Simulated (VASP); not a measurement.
# ZrIr2 (Fd-3m) in VASP: a series of runs

Runs on ZrIr2. Level: r2SCAN. Tasks: single point.

Program: VASP 6.6.1. These are calculated values, not measurements. Logs are shortened: lines on timing, memory, paths and dates and some standing lists are left out, and cuts for length are marked.

**1. The cell of the first run**

The structure is cubic, space group Fd-3m (No. 227). Conventional cell: a = 7.387 Å, b = 7.387 Å, c = 7.387 Å, α = 90.00°, β = 90.00°, γ = 90.00°. Zr (site symmetry -43m) has 12 Ir at 3.06 Å and 4 Zr at 3.20 Å within 4.0 Å. Within 3.4 Å of Ir (site symmetry -3m) lie 6 Ir at 2.61 Å and 6 Zr at 3.06 Å.

**2. Single point, r2SCAN**

POSCAR

```
ZrIr2
1.0
    0.0000000000      3.6934555281      3.6934555281
    3.6934555281      0.0000000000      3.6934555281
    3.6934555281      3.6934555281      0.0000000000
Zr Ir
2 4
Direct
    0.0000000000      0.0000000000      0.0000000000
    0.2500000000      0.2500000000      0.2500000000
    0.6250000000      0.6250000000      0.6250000000
    0.1250000000      0.6250000000      0.6250000000
    0.6250000000      0.6250000000      0.1250000000
    0.6250000000      0.1250000000      0.6250000000
```

INCAR.step1

```
SYSTEM = ZrIr2
PREC = Accurate
ENCUT = 520
ISMEAR = -1
SIGMA = 0.1
LREAL = .False.
LASPH = .True.
NELM = 80
NBANDS = 39
GGA = PE
ALGO = Normal
EDIFF = 1E-4
LWAVE = .True.
LCHARG = .False.
```

INCAR.step2

```
SYSTEM = ZrIr2
PREC = Accurate
ENCUT = 520
EDIFF = 1E-6
ISMEAR = -1
SIGMA = 0.1
LREAL = .False.
LASPH = .True.
NELM = 80
ALGO = Normal
ISIF = 2
LWAVE = .False.
LCHARG = .True.
METAGGA = R2SCAN
LMIXTAU = .True.
LELF = .True.
LVHAR = .True.
NBANDS = 39
ISTART = 1
```

KPOINTS

```
Automatic mesh
0
Gamma
  8 8 8
  0 0 0
```

Potentials or basis: VASP PAW PBE potentials, release 64 (Zr_sv, Ir).

Run with:

```sh
$ cat potpaw_PBE.64/Zr_sv/POTCAR potpaw_PBE.64/Ir/POTCAR > POTCAR
$ cp INCAR.step1 INCAR
$ mpirun -np 1 vasp_std > vasp.out
$ cp INCAR.step2 INCAR
$ mpirun -np 1 vasp_std > vasp.out
```

OUTCAR:

```text
SYSTEM = ZrIr2
   PREC = Accurate
   ENCUT = 520
   EDIFF = 1E-6
   ISMEAR = -1
   LREAL = .False.
   LASPH = .True.
   NELM = 80
   ISIF = 2
   METAGGA = R2SCAN
   ISTART = 1

 ion  position               nearest neighbor table
   1  0.000  0.000  0.000-   3 3.06   5 3.06   6 3.06   3 3.06   4 3.06   5 3.06   3 3.06   4 3.06
                             6 3.06   4 3.06   5 3.06   6 3.06   2 3.20   2 3.20   2 3.20   2 3.20
   2  0.250  0.250  0.250-   4 3.06   5 3.06   6 3.06   3 3.06   4 3.06   6 3.06   3 3.06   4 3.06
                             5 3.06   3 3.06   5 3.06   6 3.06   1 3.20   1 3.20   1 3.20   1 3.20
   3  0.625  0.625  0.625-   4 2.61   5 2.61   6 2.61   5 2.61   6 2.61   4 2.61   1 3.06   2 3.06
                             1 3.06   2 3.06   1 3.06   2 3.06
   4  0.125  0.625  0.625-   3 2.61   5 2.61   6 2.61   3 2.61   5 2.61   6 2.61   2 3.06   1 3.06
                             1 3.06   2 3.06   2 3.06   1 3.06
   5  0.625  0.625  0.125-   3 2.61   3 2.61   4 2.61   6 2.61   6 2.61   4 2.61   1 3.06   2 3.06
                             1 3.06   2 3.06   1 3.06   2 3.06
   6  0.625  0.125  0.625-   3 2.61   5 2.61   3 2.61   4 2.61   5 2.61   4 2.61   2 3.06   1 3.06
                             2 3.06   2 3.06   1 3.06   1 3.06

  LATTYP: Found a face centered cubic cell.
 ALAT       =     7.3869110562

  Lattice vectors:

 A1 = (   0.0000000000,   3.6934555281,   3.6934555281)
 A2 = (   3.6934555281,   0.0000000000,   3.6934555281)
 A3 = (   3.6934555281,   3.6934555281,   0.0000000000)

Analysis of symmetry for initial positions (statically):
=====================================================================
 Subroutine PRICEL returns:
 Original cell was already a primitive cell.

 Routine SETGRP: Setting up the symmetry group for a
 face centered cubic supercell.

 Subroutine GETGRP returns: Found 48 space group operations
 (whereof 24 operations were pure point group operations)
 out of a pool of 48 trial point group operations.

The static configuration has the point symmetry T_d .
 The point group associated with its full space group is O_h .

Analysis of symmetry for dynamics (positions and initial velocities):
=====================================================================
 Subroutine PRICEL returns:
 Original cell was already a primitive cell.

 Routine SETGRP: Setting up the symmetry group for a
 face centered cubic supercell.

 Subroutine GETGRP returns: Found 48 space group operations
 (whereof 24 operations were pure point group operations)
 out of a pool of 48 trial point group operations.

The dynamic configuration has the point symmetry T_d .
 The point group associated with its full space group is O_h .

 Subroutine INISYM returns: Found 48 space group operations
 (whereof 24 operations are pure point group operations),
 and found     1 'primitive' translations

----------------------------------------------------------------------------------------

                                     Primitive cell

  volume of cell :     100.7694

  direct lattice vectors                    reciprocal lattice vectors
     0.000000000  3.693455528  3.693455528    -0.135374582  0.135374582  0.135374582
     3.693455528  0.000000000  3.693455528     0.135374582 -0.135374582  0.135374582
     3.693455528  3.693455528  0.000000000     0.135374582  0.135374582 -0.135374582

  length of vectors
     5.223334900  5.223334900  5.223334900     0.234475655  0.234475655  0.234475655

  position of ions in fractional coordinates (direct lattice)
     0.000000000  0.000000000  0.000000000
     0.250000000  0.250000000  0.250000000
     0.625000000  0.625000000  0.625000000
     0.125000000  0.625000000  0.625000000
     0.625000000  0.625000000  0.125000000
     0.625000000  0.125000000  0.625000000

  ion indices of the primitive-cell ions
   primitive index   ion index
                 1           1
                 2           2
                 3           3
                 4           4
                 5           5
                 6           6

----------------------------------------------------------------------------------------

 KPOINTS: Automatic mesh

Automatic generation of k-mesh.
 Grid dimensions read from file:
 generate k-points for:    8    8    8

 Generating k-lattice:

  Cartesian coordinates                     Fractional coordinates (reciprocal lattice)
    -0.016921823  0.016921823  0.016921823     0.125000000  0.000000000  0.000000000
     0.016921823 -0.016921823  0.016921823     0.000000000  0.125000000  0.000000000
     0.016921823  0.016921823 -0.016921823     0.000000000  0.000000000  0.125000000

  Length of vectors
     0.029309457  0.029309457  0.029309457

  Shift w.r.t. Gamma in fractional coordinates (k-lattice)
     0.000000000  0.000000000  0.000000000

 Subroutine IBZKPT returns following result:
 ===========================================

 Found     29 irreducible k-points:

 Following reciprocal coordinates:
            Coordinates               Weight
  0.000000  0.000000  0.000000      1.000000
  0.125000  0.000000  0.000000      8.000000
  0.250000  0.000000  0.000000      8.000000
  0.375000  0.000000  0.000000      8.000000
  0.500000  0.000000  0.000000      4.000000
  0.125000  0.125000  0.000000      6.000000
[... 16 lines left out ...]
  0.500000  0.250000  0.125000     48.000000
 -0.375000  0.250000  0.125000     24.000000
 [... further k-points ...]
   k-points           NKPTS =     29   k-points in BZ     NKDIM =     29   number of bands    NBANDS=     39
   number of dos      NEDOS =    301   number of ions     NIONS =      6
   total plane-waves  NPLWV =  64000
   dimension x,y,z NGX =    40 NGY =   40 NGZ =   40
   dimension x,y,z NGXF=    80 NGYF=   80 NGZF=   80
   ions per type =               2   4
   NGX,Y,Z   is equivalent  to a cutoff of  12.73, 12.73, 12.73 a.u.
   NGXF,Y,Z  is equivalent  to a cutoff of  25.46, 25.46, 25.46 a.u.
 SYSTEM =  ZrIr2
   PREC   = accura    normal or accurate (medium, high low for compatibility)
   ISTART =      1    job   : 0-new  1-cont  2-samecut
   ICHARG =      0    charge: 1-file 2-atom 10-const
   ISPIN  =      1    spin polarized calculation?
   LNONCOLLINEAR =      F non collinear calculations
   LSORBIT =      F    spin-orbit coupling
   LASPH  =      T    aspherical Exc in radial PAW
   ENCUT  =  520.0 eV  38.22 Ry    6.18 a.u.   9.71  9.71  9.71*2*pi/ulx,y,z
   NELM   =     80;   NELMIN=  2; NELMDL=  0     # of ELM steps
   EDIFF  = 0.1E-05   stopping-criterion for ELM
   LREAL  =      F    real-space projection
   EDIFFG = 0.1E-04   stopping-criterion for IOM
   NSW    =      0    number of steps for IOM
   IBRION =     -1    ionic relax: 0-MD 1-quasi-New 2-CG
   NFREE  =      0    steps in history (QN), initial steepest desc. (CG)
   ISIF   =      2    stress and relaxation
   ISYM   =      2    0-nonsym 1-usesym 2-fastsym
   POTIM  = 0.5000    time-step for ionic-motion
   TEBEG  =    0.0;   TEEND  =   0.0 temperature during run
   PSTRESS=    0.0 pullay stress
   NELECT =      60.0000    total number of electrons
   NUPDOWN=      -1.0000    fix difference up-down
   EMIN   =  10.00;   EMAX   =-10.00  energy-range for DOS
   EFERMI =   0.00;   METHOD = LEGACY
   ISMEAR =    -1;   SIGMA  =   0.10  broadening in eV -4-tet -1-fermi 0-gaus
   EFERMI_NEDOS =   21; number of points for ismear=-14 and -15
   IALGO  =     38    algorithm
   IMIX   =      4    mixing-type and parameters
     AMIX     =   0.40;   BMIX     =  1.00
     AMIX_MAG =   1.60;   BMIX_MAG =  1.00
  volume/ion in A,a.u.               =      16.79       113.34
  Fermi-wavevector in a.u.,A,eV,Ry     =   1.377259  2.602643 25.808118  1.896843
  Thomas-Fermi vector in A             =   2.502429
   LORBIT       =      0    0 simple, 1 ext, 2 COOP (PROOUT), +10 PAW based schemes
   METAGGA = R2SCAN    functional components
   LHFCALC =     F    Hartree Fock is set to
   AEXX    =    0.0000 exact exchange contribution
   IVDW    =     0    specifies the selected vdW correction
   LEPSILON=     F    determine dielectric tensor
   LRPA    =     F    only Hartree local field effects (RPA)
 non-spin polarized calculation
  energy-cutoff  :      520.00
  volume of cell :      100.77
 maximum number of plane-waves:      2733
   NGX = 19   NGY = 19   NGZ = 19

 number of electron      59.9999999 magnetization

 Free energy of the ion-electron system (eV)
  ---------------------------------------------------
  ext. energy  EPLUGINS =         0.00000000
  ---------------------------------------------------
  free energy    TOTEN  =      -259.62311780 eV

  energy without entropy =     -259.44363456  energy(sigma->0) =     -259.53337618

 E-fermi :   9.9434     XC(G=0): -13.9652

 val. band max:        9.9424859313   @ k =  -0.3750   0.3750   0.1250
 cond. band min:       9.9652778618   @ k =   0.1250   0.1250   0.0000
 fundamental gap:      0.0227919305
 Fermi energy:         9.9433690852

 k-point     1 :       0.0000    0.0000    0.0000
  band No.  band energies     occupation
      1     -41.2440      2.00000
      2     -41.1460      2.00000
      3     -18.6643      2.00000
      4     -18.6643      2.00000
      5     -18.6643      2.00000
      6     -18.3880      2.00000
[... 31 lines left out ...]
     38      12.3071      0.00000
     39      13.9833      0.00000

 k-point     2 :       0.1250    0.0000    0.0000
  band No.  band energies     occupation
      1     -41.2411      2.00000
      2     -41.1488      2.00000
      3     -18.6678      2.00000
      4     -18.6678      2.00000
      5     -18.6613      2.00000
      6     -18.3930      2.00000
[... 913 lines left out ...]
     38      12.9905      0.00000
     39      13.3641      0.00000

 k-point    24 :      -0.3750    0.2500    0.1250
  band No.  band energies     occupation
      1     -41.2116      2.00000
      2     -41.1777      2.00000
      3     -18.7235      2.00000
      4     -18.6983      2.00000
      5     -18.6022      2.00000
      6     -18.4524      2.00000
[... 31 lines left out ...]
     38      12.6547      0.00000
     39      13.3579      0.00000

 [... further k-points ...]

------------------------ aborting loop because EDIFF is reached ----------------------------------------

  FORCE on cell =-STRESS in cart. coord.  units (eV):
  Direction    XX          YY          ZZ          XY          YZ          ZX
  --------------------------------------------------------------------------------------
  -------------------------------------------------------------------------------------
  Total        0.5813703      0.5813703      0.5813703      0.0000000     -0.0000000      0.0000000
  in kB        9.2434655      9.2434655      9.2434655      0.0000000     -0.0000000      0.0000000
  external PRESSURE =       9.2434655 kB  Pullay stress =       0.0000000 kB

 VOLUME and BASIS-vectors are now :
 -----------------------------------------------------------------------------
  energy-cutoff  :      520.00
  volume of cell :      100.77
      direct lattice vectors                 reciprocal lattice vectors
     0.000000000  3.693455528  3.693455528    -0.135374582  0.135374582  0.135374582
     3.693455528  0.000000000  3.693455528     0.135374582 -0.135374582  0.135374582
     3.693455528  3.693455528  0.000000000     0.135374582  0.135374582 -0.135374582

 POSITION                                       TOTAL-FORCE (eV/Angst)
 -----------------------------------------------------------------------------------
      0.00000      0.00000      0.00000        -0.000000     -0.000000     -0.000000
      1.84673      1.84673      1.84673         0.000000      0.000000      0.000000
      4.61682      4.61682      4.61682         0.000000     -0.000000      0.000000
      4.61682      2.77009      2.77009         0.000000     -0.000000      0.000000
      2.77009      2.77009      4.61682         0.000000     -0.000000      0.000000
      2.77009      4.61682      2.77009         0.000000     -0.000000      0.000000
 -----------------------------------------------------------------------------------
    total drift:                                0.000000      0.000000      0.000000

  FREE ENERGIE OF THE ION-ELECTRON SYSTEM (eV)
  ---------------------------------------------------
  free  energy   TOTEN  =      -259.6231177960 eV

  energy  without entropy=     -259.4436345616  energy(sigma->0) =     -259.53337618
```

Wall time 4.2 min (1 thread of Intel Xeon 6975P-C (Granite Rapids), shared host); peak memory 0.32 GiB.

What came out:

| Quantity | Value |
| --- | --- |
| Free energy | -259.6231 eV |
| Pressure | 0.9 GPa |
| Band gap on the k mesh | zero (bands 30 and 31 overlap by 1.27 eV) |

Caveat: the PAW data sets were made with another functional, which shifts forces and pressure a little; spin-orbit coupling is left out, which moves the levels of the heavy elements.

**3. Single point, r2SCAN**

POSCAR, as its differences from that of step 2:

```diff
@@ -2,5 +2,5 @@
 1.0
-    0.0000000000      3.6934555281      3.6934555281
-    3.6934555281      0.0000000000      3.6934555281
-    3.6934555281      3.6934555281      0.0000000000
+    0.0000000000      3.6934555300      3.6934555300
+    3.6934555300      0.0000000000      3.6934555300
+    3.6934555300      3.6934555300      0.0000000000
 Zr Ir
```

INCAR.step1

```
SYSTEM = ZrIr2
ALGO = Normal ; EDIFF = 1E-4
ENCUT = 520 ; GGA = PE
ISMEAR = -1 ; LASPH = .True.
LCHARG = .False. ; LREAL = .False.
LWAVE = .True. ; NBANDS = 39
NELM = 60 ; PREC = Accurate
SIGMA = 0.1
```

INCAR.step2

```
SYSTEM = ZrIr2
ALGO = Normal ; EDIFF = 1E-6
ENCUT = 520 ; ISIF = 2
ISMEAR = -1 ; ISTART = 1
LASPH = .True. ; LCHARG = .True.
LELF = .True. ; LMIXTAU = .True.
LREAL = .False. ; LVHAR = .True.
LWAVE = .False. ; METAGGA = R2SCAN
NBANDS = 39 ; NELM = 60
PREC = Accurate ; SIGMA = 0.1
```

KPOINTS

```
k-points
0
Gamma
  8 8 8
  0 0 0
```

Potentials or basis: VASP PAW PBE potentials, release 64 (Zr_sv, Ir).

Run with:

```sh
$ cat potpaw_PBE.64/Zr_sv/POTCAR potpaw_PBE.64/Ir/POTCAR > POTCAR
$ cp INCAR.step1 INCAR
$ mpirun -np 1 vasp_std > vasp.out
$ cp INCAR.step2 INCAR
$ mpirun -np 1 vasp_std > vasp.out
```

Wall time 3.7 min (1 thread of Intel Xeon 6975P-C (Granite Rapids), shared host); peak memory 0.31 GiB.

Results (log left out):

```
Free energy            : -259.6231 eV
Pressure               : 0.9 GPa
Band gap on the k mesh : zero (bands 30 and 31 overlap by 1.27 eV)
```

Levels at points of the mesh, in eV from the Fermi level:
```
           k point  band 26  band 27  band 28  band 29  band 30  band 31  band 32  band 33  band 34  band 35
(0.00, 0.00, 0.00)    -0.99    -0.99    -0.99    -0.97    -0.97    -0.97     1.03     1.71     1.71     1.71
(0.50, 0.00, 0.00)    -1.20    -1.15    -0.58    -0.58     0.04     0.04     0.50     0.50     0.60     1.87
(0.50, 0.50, 0.00)    -3.19    -0.98    -0.98    -0.90    -0.90    -0.16    -0.16     1.46     1.46     2.50
```

Caveat: the PAW data sets were made with another functional, which shifts forces and pressure a little; spin-orbit coupling is left out, which moves the levels of the heavy elements.

The gap in the log of VASP goes by the Fermi energy; the results here count the filled bands.